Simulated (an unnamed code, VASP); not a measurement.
**Cross-check of GaP between VASP and the unnamed code**

One calculation is typed for both programs; each brings its own data sets. How far apart do they land? The cell is taken from a series of runs on this material, whose earlier steps may have relaxed, scaled, displaced or heated it; both programs get it as it stands.

Program: the unnamed code. Level of theory: plane waves, with VASP 6.6.1 beside it; PBE. Results are calculated unless marked as measured.

### 1. The starting structure

Symmetry: R3m, No. 160, trigonal system. The conventional cell has a = 3.933 Å, b = 3.933 Å, c = 9.499 Å, α = 90.00°, β = 90.00°, γ = 120.00°. P has 4 Ga at 2.39 to 2.40 Å nearest. Ga has 4 P at 2.39 to 2.40 Å nearest. Farther neighbours are not listed.

### 2. The unnamed code: zone-centre phonons, PBE

The unnamed code runs on its PAW soft_1 files.

Second derivatives magnify differences that forces hide, and they need a tight electronic threshold.

Contents of input.yaml:

```yaml
crystal:
  lattice:
    - [-0.0257360174, 2.7550565136, 2.7550565136]
    - [2.7550565136, -0.0257360174, 2.7550565136]
    - [2.7550565136, 2.7550565136, -0.0257360174]
  atoms:
    - { symbol: P, position: [0.7494098408, 0.7494098408, 0.7494098408] }
    - { symbol: Ga, position: [0.0005901592, 0.0005901592, 0.0005901592] }
kpoints:
  mp_grid: { grid: [12, 12, 12] }
hamiltonian:
  xc: pbe
  pseudopotentials: { kind: paw, paw: { folder: soft_1 } }
scf:
  occupations: { method: fixed }
output:
  eigenvalues: true
phonons:
  method: dfpt
  dielectric: true
  rigid_motions: translations
```

Run with:

```
dft run input.yaml --threads 4 --pin off --max-ram 10240MiB --backend cpu --events-out ev --progress --plain --runs-dir out
```

Numbers of over 12 decimals in the logs are rounded to 6 here.

Log:

```text
Engine: dft, aarch64-unknown-linux-gnu
Pseudopotentials: kind: paw
Pseudopotential: P, paw, valence charge 5, recommended cutoff 420 eV (normal), soft_1/P.paw
Pseudopotential: Ga, paw, valence charge 13, recommended cutoff 420 eV (normal), soft_1/Ga.paw
Functional definition: PBE
  parameter kappa = 0.804
  parameter beta = 0.066725
  exchange = pbe_x(kappa = kappa, mu = beta*pi^2/3)
  correlation = pbe_c(beta = beta)
Crystal: 2 atoms, lattice volume = 42.410 Å³
Basis set: ecut = 420 eV, 869 PW (Γ), exchange–correlation on 54×54×54 points (8 copies of the dense FFT grid, shifted against one another)
Bands: 13, of which v1, the nominal top of the filled ones, is band 9 counted from 1 (8 counted from 0)
Symmetry: 6 space group operations
k-points: 476 of 1728 (irreducible under 2 space group operations, time reversal used)
Non-local potential: P, projectors of the file, l = 0: 2, l = 1: 2, l = 2: 1
Non-local potential: Ga, projectors of the file, l = 0: 2, l = 1: 2, l = 2: 3, l = 3: 1
PAW form: soft (Blöchl's): semilocal exchange-correlation on the pseudo side does not see the compensation charge
PAW one-centre angular grid: P, 110 points (default); XC on 64 Gauss nodes
PAW one-centre angular grid: Ga, 590 points (default); XC on 64 Gauss nodes
Initial density: superposition of atomic densities (chi_scale 0.1, normalization cell, long waves kept (reshape's long-wave potential 0.00 eV rms))
Initial wavefunctions: pseudopotential atomic-orbital guess
Functional: x = pbe(κ = 0.804, μ = 0.219515), c = pbe(β = 0.066725)
SCF iter   1: F=—  HF=-4539.695802 eV  |F-HF|=—  |Δ(HF+E_count)|=         —  Δρ=4.47e-2  dr2=6.70e-1  ethr=3.10e-3  ⟨swp⟩=5.0  Hψ=33254  notcnv=0  defer=901
preconditioner: auto → none  [insulator: Δε(μ)=1.541 eV  Ē_g=15.147 eV  n_scr=14 (ndim 8)  ℏωp=24.2 eV  f_vac=0.000  ε∞_Penn≈3.6]
SCF iter   2: F=—  HF=-4539.567701 eV  |F-HF|=—  |Δ(HF+E_count)|=   1.28e-1  Δρ=2.10e-2  dr2=1.01e-1  ethr=3.10e-3  ⟨swp⟩=2.1  Hψ=11447  notcnv=0  defer=884
SCF iter   3: F=—  HF=-4539.564240 eV  |F-HF|=—  |Δ(HF+E_count)|=   3.46e-3  Δρ=5.64e-3  dr2=1.35e-2  ethr=5.63e-4  ⟨swp⟩=3.0  Hψ=11451  notcnv=0  defer=926
SCF iter   4: F=—  HF=-4539.560680 eV  |F-HF|=—  |Δ(HF+E_count)|=   3.56e-3  Δρ=2.04e-3  dr2=7.23e-4  ethr=7.53e-5  ⟨swp⟩=2.2  Hψ=11535  notcnv=0  defer=941
SCF iter   5: F=—  HF=-4539.560302 eV  |F-HF|=—  |Δ(HF+E_count)|=   3.78e-4  Δρ=4.29e-4  dr2=3.23e-5  ethr=4.02e-6  ⟨swp⟩=2.0  Hψ=11432  notcnv=0  defer=945
SCF iter   6: F=—  HF=-4539.560322 eV  |F-HF|=—  |Δ(HF+E_count)|=   1.98e-5  Δρ=4.01e-5  dr2=3.34e-7  ethr=1.80e-7  ⟨swp⟩=2.7  Hψ=9975  notcnv=0  defer=218
SCF iter   7: F=—  HF=-4539.560321 eV  |F-HF|=—  |Δ(HF+E_count)|=   9.16e-7  Δρ=6.19e-6  dr2=1.46e-8  ethr=1.85e-9  ⟨swp⟩=2.0  Hψ=10472  notcnv=0  defer=8
SCF iter   8: F=—  HF=-4539.560321 eV  |F-HF|=—  |Δ(HF+E_count)|=   2.47e-8  Δρ=1.46e-6  dr2=9.04e-10  ethr=8.12e-11  ⟨swp⟩=2.0  Hψ=8092  notcnv=0  defer=8
SCF iter   9: F=-4539.560321 eV  HF=-4539.560321 eV  |F-HF|=2.73e-12  |Δ(HF+E_count)|=   1.45e-9  Δρ=1.75e-7  dr2=5.89e-12  ethr=1.00e-12  ⟨swp⟩=10.0  Hψ=46050  notcnv=0
SCF 1 converged in 9 iterations: F = -4539.560321 eV  dr2 = 5.89e-12
  greatest PAW one-centre occupation: 0.994 electrons in one spin orbital (limit 2), on the Ga atom at site 1 (counted from 0), in its partial waves of l = 2
NSCF: frozen V_eff on 5 k-points
DFPT response loops at Γ: preconditioner auto → none (the input reference at scf.mixing.eps_inf says where Resta's filter doesn't serve); β = 0.50; Broyden in place of MSR1
── the response to a field inside a basis, on 14×14×14 k-points: an SCF that follows is theirs, and a resumed run solves both again ──
Bands: 10, of which v1, the nominal top of the filled ones, is band 9 counted from 1 (8 counted from 0)
k-points: 280
Initial density: handed on by an earlier stage of this run
Initial wavefunctions: pseudopotential atomic-orbital guess (no wavefunctions were taken with the density)
Eigensolver: Dense (280 Hₖ)
SCF iter   1: F=—  HF=-4539.559522 eV  |F-HF|=—  |Δ(HF+E_count)|=         —  Δρ=1.99e-4  dr2=6.45e-6  ethr=1.00e-1
preconditioner: auto → none  [insulator: Δε(μ)=1.411 eV  Ē_g=12.993 eV  n_scr=14 (ndim 8)  ℏωp=24.2 eV  f_vac=0.012  ε∞_Penn≈4.5]
SCF iter   2: F=—  HF=-4539.559522 eV  |F-HF|=—  |Δ(HF+E_count)|=   5.00e-7  Δρ=1.52e-4  dr2=3.94e-6  ethr=3.58e-8
SCF iter   3: F=—  HF=-4539.559523 eV  |F-HF|=—  |Δ(HF+E_count)|=   1.21e-6  Δρ=3.64e-5  dr2=5.73e-7  ethr=2.19e-8
SCF iter   4: F=-4539.559522 eV  HF=-4539.559522 eV  |F-HF|=7.86e-9  |Δ(HF+E_count)|=   7.22e-7  Δρ=5.91e-6  dr2=1.19e-8  ethr=3.18e-9
SCF 1 converged in 4 iterations: F = -4539.559522 eV  dr2 = 1.19e-8
DFPT response loops at Γ: mixed as the last ones told, above
WARN: field response: ε∞ stands inside a basis, on 14×14×14 points; the force constants stand on the 12×12×12 k-mesh, whose period is 12.10 times the interband length at k = (0.0000, 0.0000, 0.0000), direct gap 1.381 eV, under 14: take them and everything formed from them as unconverged, and compare with a denser kpoints.mp_grid
SCF converged after 9 iterations
Free energy (F): -4539.560321 eV
Harris-Foulkes:  -4539.560321 eV  (|F-HF|=2.73e-12)
Internal energy: -4539.560321 eV  (E = F + TS)
E sigma→0 (E₀):  -4539.560321 eV
Fermi energy:    6.559079 eV
--- Per-component energies (eV) ---
  E_band       = -66.868763
  E_kinetic    = 179.391845
  E_local      = -1706.653560  (includes V_loc(G=0)·N_el)
  E_nonlocal   = -60.320805
  E_hartree    = 1026.297956
  E_xc         = -135.672440
  E_vxc        = -116.273031  (∫ρ·V_xc dr)
  E_paw        = -2550.172689  (= ΣΔE_a)
  E_vpaw       = -415.609003  (= ΣTr[D̂ρ^β])
  E_aug_tail   = -0.000207  (compensation charges beyond the density's cutoff)
  E_ewald      = -1292.430421
  E_smearing   = -0.000000  (= −TS)
  E_closure    = 0.000000  (closes the sum)
  Σ components = -4539.560321   (vs F -4539.560321, Δ=0.00e0)
--- Band table (eV; the first three rows and the last of 476) ---
  k-point 0: bands = [... 5 lower, -5.6524, 6.4678, 6.4678, 6.5591, 7.9402, 10.3427, 10.3427, 10.5089]
  k-point 1: bands = [... 5 lower, -5.5679, 5.5557, 6.3687, 6.4481, 8.5110, 10.5015, 10.5151, 10.6522]
  k-point 2: bands = [... 5 lower, -5.3203, 4.1185, 6.1325, 6.2042, 8.7293, 10.8637, 10.9814, 11.3489]
  k-point 475: bands = [... 5 lower, -3.6747, 0.1477, 5.3833, 5.3833, 7.9011, 11.1592, 11.1592, 14.6253]
--- Phonons (Γ-DFPT): 2 representative perturbations + reference, on 476 of 1728 k-points (Σ response iterations 6) ---
  k mesh reduced under 2 symmetry operations, with k and −k counted as one. Each operation leaves every solved perturbation unchanged. A smaller set is not considered because the run solves the response to a homogeneous field
  ASR residual: 1.625e-4 → 0.000e0 eV/Å²; symmetrization residual: 4.786e-7 eV/Å²
  ASR residual per site (eV/Å²): 6.58e-5 1.63e-4
  Γ frequencies (cm⁻¹): 0.00 0.00 0.00 335.87 335.87 341.85
  ε∞ (high-frequency dielectric tensor):
       10.786566    -0.084030    -0.084030
       -0.084030    10.786566    -0.084030
       -0.084030    -0.084030    10.786566
  ε⁰ (static dielectric tensor: ions relaxed, cell fixed):
       13.128221    -0.152971    -0.152971
       -0.152971    13.128221    -0.152971
       -0.152971    -0.152971    13.128221
  ε⁰ − ε∞ (ionic part):
        2.341655    -0.068940    -0.068940
       -0.068940     2.341655    -0.068940
       -0.068940    -0.068940     2.341655
  softest optical mode at Γ: 335.87 cm⁻¹; the repairs (sum rule, projections) moved no ω² at Γ by more than (0.82 cm⁻¹)²
  Born effective charges Z* (e; rows j = field, columns β = displacement):
    site 0:
        -2.22193    0.02006    0.02006
         0.02006   -2.22193    0.02006
         0.02006    0.02006   -2.22193
    site 1:
         2.22193   -0.02006   -0.02006
        -0.02006    2.22193   -0.02006
        -0.02006   -0.02006    2.22193
  Z* charge neutrality: 1.610e-3 e pre-enforcement
  solved inside a basis spanned on kpoints, on 14×14×14 k-points transformed towards the longest dipole: ε∞ is read to err by 3.4e-2, Z* by 1.5e-2 e (field_mesh: kpoints solves on kpoints); Z* is corrected for what the basis lacks
  optical modes at Γ without the LO–TO term, one row a degenerate level:
      ω (cm⁻¹)  modes    IR ((D/Å)²/amu)
        335.87      2            10.8144
        341.85      1             5.1209
  optical modes at Γ + LO–TO along q̂ = [1.0000, 0.0000, 0.0000]:
      ω (cm⁻¹)  modes    IR ((D/Å)²/amu)
        335.87      1             5.4072
        339.72      1             5.2350
        372.87      1             5.2931
  optical modes at Γ + LO–TO along q̂ = [0.0000, 1.0000, 0.0000]:
      ω (cm⁻¹)  modes    IR ((D/Å)²/amu)
        335.87      1             5.4072
        339.72      1             5.2350
        372.87      1             5.2931
  optical modes at Γ + LO–TO along q̂ = [0.0000, 0.0000, 1.0000]:
      ω (cm⁻¹)  modes    IR ((D/Å)²/amu)
        335.87      1             5.4072
        339.72      1             5.2350
        372.87      1             5.2931
```

Wall time 51 s (4 threads of Arm Neoverse V1, shared host); peak memory 1.2 GiB.

Reading the cycles: dr2 is the Hartree energy of the density residual (eV), the measure of convergence; HF is the Harris–Foulkes estimate of the energy, which meets the free energy F at convergence.

(Continued in part 2 of 2.)

[Lines on the potential files, build, host, timing and source positions are cut from VASP's logs without a mark.]

[Logs are printed without paths, hosts, clocks, repeated set-up lines and the standing remarks that a program may print on its own settings, such as how far it seeks lower states.]

[Hosts, paths, dates, database ids (printed as entryN), source tags and the programs' standing remarks are cut or masked in the printed files.]

[VASP runs that did not converge can be left out without a line of their own.]
